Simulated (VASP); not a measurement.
The system is MgPd.

```
Mg Pd
1.0
     3.16000    0.00000    0.00000
     0.00000    3.16000    0.00000
     0.00000    0.00000    3.16000
Mg Pd
1 1
Direct
  0.00000 0.00000 0.00000
  0.50000 0.50000 0.50000
```

```yaml
Program: VASP 6.6.1
Task: relaxation of cell and atoms
Functional: PBE
Potentials_or_basis: VASP PAW PBE potentials, release 64 (Mg, Pd)
Cutoff: 600 eV
k_mesh: 14 × 14 × 14
Occupations: gaussian, width 0.1 eV
Spin: no spin polarisation
```

At the start: pressure 2.2 GPa; volume 15.78 Å³/atom.

Q: Where does the relaxation end?

A: Over 3 steps the energy falls by 2.5 meV/atom and the volume is 16.13 Å³/atom (+2.3 %); space group Pm-3m (No. 221, to 0.05 Å).

The path:
```csv
step,energy change (eV),largest force (eV/Å),pressure (GPa),volume (Å³)
1,0.0000,0.0000,2.24,31.55
2,-0.0041,0.0000,-0.87,32.57
3,-0.0049,0.0000,0.00,32.27
```

Final structure:
```yaml
crystal:
  lattice:
    - [3.18370, 0.00000, 0.00000]
    - [0.00000, 3.18370, 0.00000]
    - [0.00000, 0.00000, 3.18370]
  atoms:
    - { symbol: Mg, position: [0.00000, 0.00000, 0.00000] }
    - { symbol: Pd, position: [0.50000, 0.50000, 0.50000] }
```

Timing: the PBE cell relaxation behind this (2 atoms in its input) took 34 s of wall time on one MPI rank of Intel Xeon 6975P-C (Granite Rapids). Command: `mpirun -np 1 vasp_std > vasp.out`. The host was shared with other jobs.
